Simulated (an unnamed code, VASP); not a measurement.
# ZnInGaO4 in two plane-wave programs, part 2 of 2

Wanted: the spread between two codes on one cell, functional and k mesh. The cell is taken from a series of runs on this material, whose earlier steps may have relaxed, scaled, displaced or heated it; both programs get it as it stands.

VASP 6.6.1 and the unnamed code.

So far. Step 2 (VASP: single point, HSE06): The run ends at a pressure of -6.51 GPa, with forces up to 0.28 eV/Å.

### Step 3. The unnamed code: single point, HSE06

Level of this step: the unnamed code beside VASP: Kohn-Sham DFT, plane waves, HSE06 (unnamed code).

The unnamed code runs on its PAW soft_1 files.

The same cell, functional and mesh now go to the unnamed code, which takes its cutoff from its data sets.

Input file input.yaml:

```yaml
crystal:
  lattice:
    - [1.6803268679, 0.9701371695, 8.713405462]
    - [-1.6803268679, 0.9701371695, 8.713405462]
    - [0.0, -1.940274339, 8.713405462]
  atoms:
    - { symbol: Zn, position: [0.2188018502, 0.2188018502, 0.2188018502] }
    - { symbol: In, position: [0.0030929335, 0.0030929335, 0.0030929335] }
    - { symbol: Ga, position: [0.7870449713, 0.7870449713, 0.7870449713] }
    - { symbol: O, position: [0.2953097313, 0.2953097313, 0.2953097313] }
    - { symbol: O, position: [0.7112110549, 0.7112110549, 0.7112110549] }
    - { symbol: O, position: [0.1210330789, 0.1210330789, 0.1210330789] }
    - { symbol: O, position: [0.8635073801, 0.8635073801, 0.8635073801] }
kpoints:
  mp_grid: { grid: [4, 4, 4] }
  band_path:
    path:
      - [0.0, 0.0, 0.0]
      - [0.5, 0.5, 0.5]
      - [0.82506916, 0.17493084, 0.5]
      - [0.5, -0.17493084, 0.17493084]
      - [0.5, 0.0, 0.0]
      - [0.33746542, -0.33746542, 0.0]
      - [0.66253458, 0.0, 0.33746542]
      - [0.5, 0.0, 0.5]
    npoints: 1
hamiltonian:
  xc: hse06
  pseudopotentials: { kind: paw, paw: { folder: soft_1 } }
scf:
  occupations: { method: fixed }
  n_extra_bands: 6
output:
  eigenvalues: true
```

Command:

```sh
$ dft run input.yaml --threads 2 --pin off --max-ram 92160MiB --backend cuda --events-out ev --progress --plain --runs-dir out --devices 1 --max-vram 13GiB
```

Numbers of over 12 decimals in the logs are rounded to 6 here.

Log:

```text
basis.fft_grid_basis auto: the FFT boxes are laid along the combinations [[1, 0, -1], [0, 1, -1], [0, 0, 1]] of the cell's own vectors, 3.361, 3.361 and 8.927 Å long. The dense box has 24×24×60 points. Along the cell's own vectors, as sized, it would have 60×60×60, 6.25 times as many. Of the 6 symmetry operations that the crystal satisfies within crystal.symmetry.tolerance (time reversal apart; of a slab, those that  [...]
scf.n_extra_bands = 6 over 31 filled bands (N_el = 62.0): the run solves 37 bands
GPUs: using 1 of 1 available (devices: 1).
Engine: dft, x86_64-unknown-linux-gnu
Pseudopotentials: kind: paw
Pseudopotential: Zn, paw, valence charge 12, recommended cutoff 420 eV (normal), soft_1/Zn.paw
Pseudopotential: In, paw, valence charge 13, recommended cutoff 420 eV (normal), soft_1/In.paw
Pseudopotential: Ga, paw, valence charge 13, recommended cutoff 420 eV (normal), soft_1/Ga.paw
Pseudopotential: O, paw, valence charge 6, recommended cutoff 420 eV (normal), soft_1/O.paw
Functional definition: HSE06
  parameter a = 0.25
  parameter omega = 0.11/bohr
  exchange = pbe_x - a*pbe_x_sr(omega) + a*exact_x_sr(omega)
  correlation = pbe_c
davidson cushion auto → on  (no smearing: the cushion is to keep the highest requested band from converging to the state above it; pin scf.eigensolver.cushion to override)
device memory: the entry about to start is reckoned to put 1.1 GiB on a device that reports 40.0 GiB free (of which the cap on the GPU budget leaves the run 13.0 GiB)
GPU FFT provider: cuFFT
GPU libraries: cuBLAS 13.8.2, cuFFT 12.4.0, cuSOLVER 12.3.4
Crystal: 7 atoms, lattice volume = 85.225 Å³
Basis set: ecut = 420 eV, 1667 PW (Γ), FFT grids on a1−a3, a2−a3, a3
Bands: 37, of which v1, the nominal top of the filled ones, is band 31 counted from 1 (30 counted from 0)
Symmetry: 6 space group operations
Space group: R3m (ITA 160), of the structure as read, at distance tolerance 4.4e-5 Å
k-points: 13 of 64 (time reversal used)
Non-local potential: Zn, projectors of the file, l = 0: 2, l = 1: 2, l = 2: 3, l = 3: 1
Non-local potential: In, projectors of the file, l = 0: 2, l = 1: 2, l = 2: 2, l = 3: 1
Non-local potential: Ga, projectors of the file, l = 0: 2, l = 1: 2, l = 2: 3, l = 3: 1
Non-local potential: O, projectors of the file, l = 0: 2, l = 1: 2, l = 2: 1
PAW form: soft (Blöchl's): semilocal exchange-correlation on the pseudo side does not see the compensation charge
PAW frozen core: Zn, regenerated for the run's functional, and the local potential with it (the file was generated under x = pbe(κ = 0.804, μ = 0.219515), c = pbe(β = 0.066725))
PAW frozen core: In, regenerated for the run's functional, and the local potential with it (the file was generated under x = pbe(κ = 0.804, μ = 0.219515), c = pbe(β = 0.066725))
PAW frozen core: Ga, regenerated for the run's functional, and the local potential with it (the file was generated under x = pbe(κ = 0.804, μ = 0.219515), c = pbe(β = 0.066725))
PAW frozen core: O, regenerated for the run's functional, and the local potential with it (the file was generated under x = pbe(κ = 0.804, μ = 0.219515), c = pbe(β = 0.066725))
PAW one-centre angular grid: Zn, 590 points (default); XC on 64 Gauss nodes
PAW one-centre angular grid: In, 590 points (default); XC on 64 Gauss nodes
PAW one-centre angular grid: Ga, 590 points (default); XC on 64 Gauss nodes
PAW one-centre angular grid: O, 110 points (default); XC on 96 Gauss nodes
Initial density: superposition of atomic densities (chi_scale 0.1, normalization cell, long waves kept (reshape's long-wave potential 0.54 eV rms))
Initial wavefunctions: pseudopotential atomic-orbital guess
GPU buffer pool allocated for 34560 grid points (all kernels)
GPU transforms: local potential and band sums: pruned to the plane-wave sphere, on 24×24×60
Functional: x = pbe(κ = 0.804, μ = 0.219515), c = pbe(β = 0.066725), warm-up for x = pbe(κ = 0.804, μ = 0.219515) + 0.25 (exact − pbe) at short range (hse, ω = 0.207870 Å⁻¹), c = pbe(β = 0.066725); HSE06 as pw.x's `hse` composes it (authors' and Libxc's form: `xc: wpbeh`)
SCF iter   1: F=—  HF=-14972.545831 eV  |F-HF|=—  |Δ(HF+E_count)|=         —  Δρ=9.90e-2  dr2=4.93e0  ethr=1.00e-1  ⟨swp⟩=5.0  Hψ=1501  notcnv=0
preconditioner: auto → none  [insulator: Δε(μ)=1.523 eV  Ē_g=15.887 eV  n_scr=30 (ndim 8)  ℏωp=31.7 eV  f_vac=0.002]
SCF iter   2: F=—  HF=-14971.453346 eV  |F-HF|=—  |Δ(HF+E_count)|=    1.09e0  Δρ=3.80e-2  dr2=9.27e-1  ethr=7.95e-3  ⟨swp⟩=4.2  Hψ=1434  notcnv=0  defer=2
SCF iter   3: F=—  HF=-14971.289626 eV  |F-HF|=—  |Δ(HF+E_count)|=   1.64e-1  Δρ=2.56e-2  dr2=5.93e-1  ethr=1.50e-3  ⟨swp⟩=4.5  Hψ=1385  notcnv=0
SCF iter   4: F=—  HF=-14971.196854 eV  |F-HF|=—  |Δ(HF+E_count)|=   9.28e-2  Δρ=1.33e-2  dr2=1.07e-1  ethr=9.57e-4  ⟨swp⟩=3.1  Hψ=1130  notcnv=0
iter 5 solved again at ethr=8.44e-6 eV; its pass at ethr=1.73e-4 eV (dr2=5.23e-3 eV) is discarded
SCF iter   5: F=—  HF=-14971.177006 eV  |F-HF|=—  |Δ(HF+E_count)|=   1.98e-2  Δρ=3.01e-3  dr2=5.42e-3  ethr=8.44e-6  ⟨swp⟩=3.5  Hψ=2388  notcnv=0
SCF iter   6: F=—  HF=-14971.178235 eV  |F-HF|=—  |Δ(HF+E_count)|=   1.23e-3  Δρ=1.35e-3  dr2=7.60e-4  ethr=8.44e-6  ⟨swp⟩=3.0  Hψ=1129  notcnv=0
SCF iter   7: F=—  HF=-14971.178812 eV  |F-HF|=—  |Δ(HF+E_count)|=   5.77e-4  Δρ=9.47e-4  dr2=6.81e-4  ethr=1.23e-6  ⟨swp⟩=4.0  Hψ=1473  notcnv=0
SCF iter   8: F=-14971.178693 eV  HF=-14971.178734 eV  |F-HF|=4.09e-5  |Δ(HF+E_count)|=   7.82e-5  Δρ=2.65e-4  dr2=5.01e-5  ethr=1.10e-6  ⟨swp⟩=3.0  Hψ=1188  notcnv=0
SCF 1 stopped early in 8 iterations: F = -14971.178693 eV  dr2 = 5.01e-5
  greatest PAW one-centre occupation: 0.997 electrons in one spin orbital (limit 2), on the Ga atom at site 2 (counted from 0), in its partial waves of l = 2
device memory: the entry about to start is reckoned to put 1.6 GiB on a device that reports 39.8 GiB free (of which the cap on the GPU budget leaves the run 13.0 GiB)
GPU FFT provider: cuFFT
GPU libraries: cuBLAS 13.8.2, cuFFT 12.4.0, cuSOLVER 12.3.4
Initial density: handed on by an earlier stage of this run
Initial wavefunctions: those handed on with the density
GPU buffer pool allocated for 34560 grid points (all kernels)
GPU transforms: local potential and band sums: pruned to the plane-wave sphere, on 24×24×60
Functional: x = pbe(κ = 0.804, μ = 0.219515) + 0.25 (exact − pbe) at short range (hse, ω = 0.207870 Å⁻¹), c = pbe(β = 0.066725); HSE06 as pw.x's `hse` composes it (authors' and Libxc's form: `xc: wpbeh`)
Exchange kernel: α = 0.2500, screened, ω = 0.2079 Å⁻¹, Wigner–Seitz truncation, v(0) = 1013.7287 eV·Å³, q-mesh 4×4×4, nearest image of the exchange supercell L = 13.44 Å, pair-density grid 20×20×60, without the augmentation charges, whose exchange is taken in its separable form by FFT convolution over the k-point mesh (the finest that the files' search goes to), smooth part of the exact exchange by density-matrix convolution in up to 3.21 GiB of GPU memory as planned if the GPU has room (build and FFT work areas not counted)
Frozen-core exchange: fock
SCF iter   1: F=—  HF=-14974.920796 eV  |F-HF|=—  |Δ(HF+E_count)|=         —  Δρ=1.88e-2  dr2=1.64e-1  ethr=8.09e-7  ⟨swp⟩=8.4  Hψ=2991  notcnv=0
preconditioner: auto → none  [insulator: Δε(μ)=2.871 eV  Ē_g=17.824 eV  n_scr=30 (ndim 8)  ℏωp=31.7 eV  f_vac=0.049]
SCF iter   2: F=—  HF=-14974.865653 eV  |F-HF|=—  |Δ(HF+E_count)|=   5.51e-2  Δρ=4.17e-3  dr2=1.10e-2  ethr=8.09e-7  ⟨swp⟩=5.5  Hψ=2211  notcnv=0
SCF iter   3: F=—  HF=-14974.901727 eV  |F-HF|=—  |Δ(HF+E_count)|=   3.61e-2  Δρ=3.31e-3  dr2=5.81e-3  ethr=8.09e-7  ⟨swp⟩=4.9  Hψ=2032  notcnv=0
SCF iter   4: F=—  HF=-14974.900398 eV  |F-HF|=—  |Δ(HF+E_count)|=   1.33e-3  Δρ=7.77e-4  dr2=3.30e-4  ethr=8.09e-7  ⟨swp⟩=4.0  Hψ=1641  notcnv=0
SCF iter   5: F=—  HF=-14974.901146 eV  |F-HF|=—  |Δ(HF+E_count)|=   7.48e-4  Δρ=6.71e-4  dr2=3.54e-4  ethr=3.76e-7  ⟨swp⟩=4.0  Hψ=1433  notcnv=0  defer=1
SCF iter   6: F=-14974.901053 eV  HF=-14974.901074 eV  |F-HF|=2.05e-5  |Δ(HF+E_count)|=   7.19e-5  Δρ=1.67e-4  dr2=3.85e-5  ethr=3.76e-7  ⟨swp⟩=3.0  Hψ=1293  notcnv=0
SCF 2 stopped early in 6 iterations: F = -14974.901053 eV  dr2 = 3.85e-5
hybrid outer 1: dexx = +3.936e-2 eV, tail = 1.90e-4 eV
GPU FFT provider: cuFFT
GPU libraries: cuBLAS 13.8.2, cuFFT 12.4.0, cuSOLVER 12.3.4
GPU buffer pool allocated for 34560 grid points (all kernels)
GPU transforms: local potential and band sums: pruned to the plane-wave sphere, on 24×24×60
Exchange kernel: α = 0.2500, screened, ω = 0.2079 Å⁻¹, Wigner–Seitz truncation, v(0) = 1013.7287 eV·Å³, q-mesh 4×4×4, nearest image of the exchange supercell L = 13.44 Å, pair-density grid 20×20×60, without the augmentation charges, whose exchange is taken in its separable form by FFT convolution over the k-point mesh (the finest that the files' search goes to), smooth part of the exact exchange by density-matrix convolution in up to 3.21 GiB of GPU memory as planned if the GPU has room (build and FFT work areas not counted)
Frozen-core exchange: fock
SCF iter   1: F=—  HF=-14974.899647 eV  |F-HF|=—  |Δ(HF+E_count)|=         —  Δρ=9.29e-5  dr2=5.79e-6  ethr=1.53e-6  ⟨swp⟩=3.5  Hψ=1121  notcnv=0
preconditioner: auto → none  [insulator: Δε(μ)=2.772 eV  Ē_g=17.721 eV  n_scr=30 (ndim 8)  ℏωp=31.7 eV  f_vac=0.059]
SCF iter   2: F=—  HF=-14974.899652 eV  |F-HF|=—  |Δ(HF+E_count)|=   5.22e-6  Δρ=3.79e-5  dr2=1.03e-6  ethr=8.42e-9  ⟨swp⟩=5.0  Hψ=1882  notcnv=0
iter 3 solved again at ethr=6.21e-11 eV; its pass at ethr=1.31e-9 eV (dr2=3.85e-8 eV) is discarded
SCF iter   3: F=-14974.899652 eV  HF=-14974.899652 eV  |F-HF|=7.13e-10  |Δ(HF+E_count)|=   1.81e-7  Δρ=1.01e-5  dr2=6.30e-8  ethr=6.21e-11  ⟨swp⟩=3.5  Hψ=2469  notcnv=0
SCF 3 converged in 3 iterations: F = -14974.899652 eV  dr2 = 6.30e-8
hybrid outer 2: dexx = +3.077e-6 eV, tail = 2.22e-7 eV, Δε = 6.17e-3 eV (about 2.70e-4 eV left of the loop's levels)
device memory: the entry about to start is reckoned to put 0.6 GiB on a device that reports 43.6 GiB free (of which the cap on the GPU budget leaves the run 13.0 GiB)
NSCF: frozen V_eff on 8 k-points
hybrid SCF converged: 2 outer / 9 inner (+8 warm-up), last move |dexx| = 3.08e-6 eV, tail = 2.22e-7 eV
Stability not checked: this state was not tested for a lower state beside it, because the functional holds exact exchange (a hybrid, or Hartree-Fock), whose exchange loop this test does not read (fock_operator; see scf.lower_state_search)
Free energy (F): -14974.899652 eV
Frozen-core exchange: fock
Harris-Foulkes:  -14974.899652 eV  (|F-HF|=7.13e-10)
Internal energy: -14974.899652 eV  (E = F + TS)
E sigma→0 (E₀):  -14974.899652 eV
Fermi energy:    6.519089 eV
--- Per-component energies (eV) ---
  E_band       = -140.249518
  E_kinetic    = 1152.350618
  E_local      = -5570.861433  (includes V_loc(G=0)·N_el)
  E_nonlocal   = 1279.153546
  E_hartree    = 2506.834645
  E_xc         = -453.061539
  E_vxc        = -442.729833  (∫ρ·V_xc dr)
  E_exx        = -200.563089  (= α·E_x^exact, valence–valence)
  E_paw        = -8689.715968  (= ΣΔE_a)
  E_vpaw       = -1170.708717  (= ΣTr[D̂ρ^β])
  E_aug_tail   = 0.002639  (compensation charges beyond the density's cutoff)
  E_ewald      = -5000.196581
  E_core_change = 1.157508  (= ΣΔE_core)
  E_smearing   = -0.000000  (= −TS)
  E_closure    = 0.000000  (closes the sum)
  Σ components = -14974.899652   (vs F -14974.899652, Δ=-1.82e-12)
--- Band table (eV; the first three rows and the last of 13) ---
  k-point 0: bands = [... 27 lower, 5.8989, 6.1409, 6.5182, 6.5182, 9.2921, 12.5413, 13.2671, 14.0969, ... 2 higher]
  k-point 1: bands = [... 27 lower, 5.7795, 5.8575, 6.1057, 6.1993, 11.9481, 13.3726, 14.2315, 15.8348, ... 2 higher]
  k-point 2: bands = [... 27 lower, 5.4621, 5.5837, 6.1453, 6.2840, 13.5244, 14.2742, 14.9230, 15.5353, ... 2 higher]
  k-point 12: bands = [... 27 lower, 5.8661, 5.8661, 6.5191, 6.5191, 10.5874, 10.9967, 13.6143, 14.3765, ... 2 higher]
```

The job ended after 29 s (1 × NVIDIA H100 80GB HBM3 (shared by up to 6 runs) with 2 threads of AMD EPYC 7R13 (Zen 3), shared host; peak memory 1.6 GiB).

### Step 4. Side by side

Known differences besides the potentials themselves: exact exchange at q = 0 is treated differently, which shows on coarse meshes; VASP keeps PBE cores, the unnamed code makes them for the functional; fixed occupations in the unnamed code, narrow Gaussian smearing in VASP; the cutoff is 420 eV in the unnamed code and 520 eV in VASP; VASP takes a coarser grid for exact exchange (PRECFOCK = Fast). Total energies have different zeros and are not compared.

The two programs side by side:

| quantity | unnamed code | VASP | difference |
| --- | --- | --- | --- |
| gap on the k mesh (eV) | 2.773 | 2.741 | +0.032 |

A gap on the mesh is an upper bound, since the band edges may lie between its points.

### Step 5. Outcome

| Quantity | Value |
| --- | --- |
| difference in gap on the k mesh (single point, HSE06) | 0.032 eV |

The difference in gap on the k mesh is 0.032 eV (single point, HSE06), within the 0.08 eV picked in this series as the mark of a large difference. Such differences can come from data sets, numerical settings and the points named under the comparisons, not from the functional's error against experiment.

[Lines on the potential files, build, host, timing and source positions are cut from VASP's logs without a mark.]

[Logs are printed without paths, hosts, clocks, repeated set-up lines and the standing remarks that a program may print on its own settings, such as how far it seeks lower states.]

[Hosts, paths, dates, database ids (printed as entryN), source tags and the programs' standing remarks are cut or masked in the printed files.]

[VASP runs that did not converge can be left out without a line of their own.]
